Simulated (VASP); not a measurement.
A run of VASP 6.6.1:

Contents of INCAR:

```
SYSTEM = LiIn
  ALGO = Normal
  EDIFF = 1E-6
  ENCUT = 520
  GGA = PE
  ISIF = 2
  ISMEAR = 0
  LASPH = .TRUE.
  LCHARG = .TRUE.
  LDAU = .TRUE.
  LDAUJ = 0 0
  LDAUL = -1 2
  LDAUPRINT = 1
  LDAUTYPE = 2
  LDAUU = 0 2.3
  LELF = .TRUE.
  LREAL = .FALSE.
  LVHAR = .TRUE.
  LWAVE = .FALSE.
  NBANDS = 24
  NELM = 150
  PREC = Accurate
  SIGMA = 0.1
```

Contents of KPOINTS:

```
k-points
0
G
  2 2 2
  0 0 0
```

File POSCAR:

```
LiIn
1.0
    0.0000000000      3.3930000000      3.3930000000
    3.3930000000      0.0000000000      3.3930000000
    3.3930000000      3.3930000000      0.0000000000
Li In
2 2
Direct
    0.0000000000      0.0000000000      0.0000000000
    0.2500000000      0.2500000000      0.2500000000
    0.5000000000      0.5000000000      0.5000000000
    0.7500000000      0.7500000000      0.7500000000
```

Potentials or basis: VASP PAW PBE potentials, release 64 (Li_sv, In_d).

Command:

```console
$ cat potpaw_PBE.64/Li_sv/POTCAR potpaw_PBE.64/In_d/POTCAR > POTCAR
$ mpirun -np 1 vasp_std > vasp.out
```

Hardware: 1 thread of Intel(R) Xeon(R) 6975P-C (Granite Rapids), on a shared host.

Problem. Estimate the wall time of this run.

Solution. Wall time 6.9 s on 1 thread of Intel(R) Xeon(R) 6975P-C (Granite Rapids), with other jobs on the host, peak memory 0.19 GiB. Counts: scf iterations 12, k points 3.
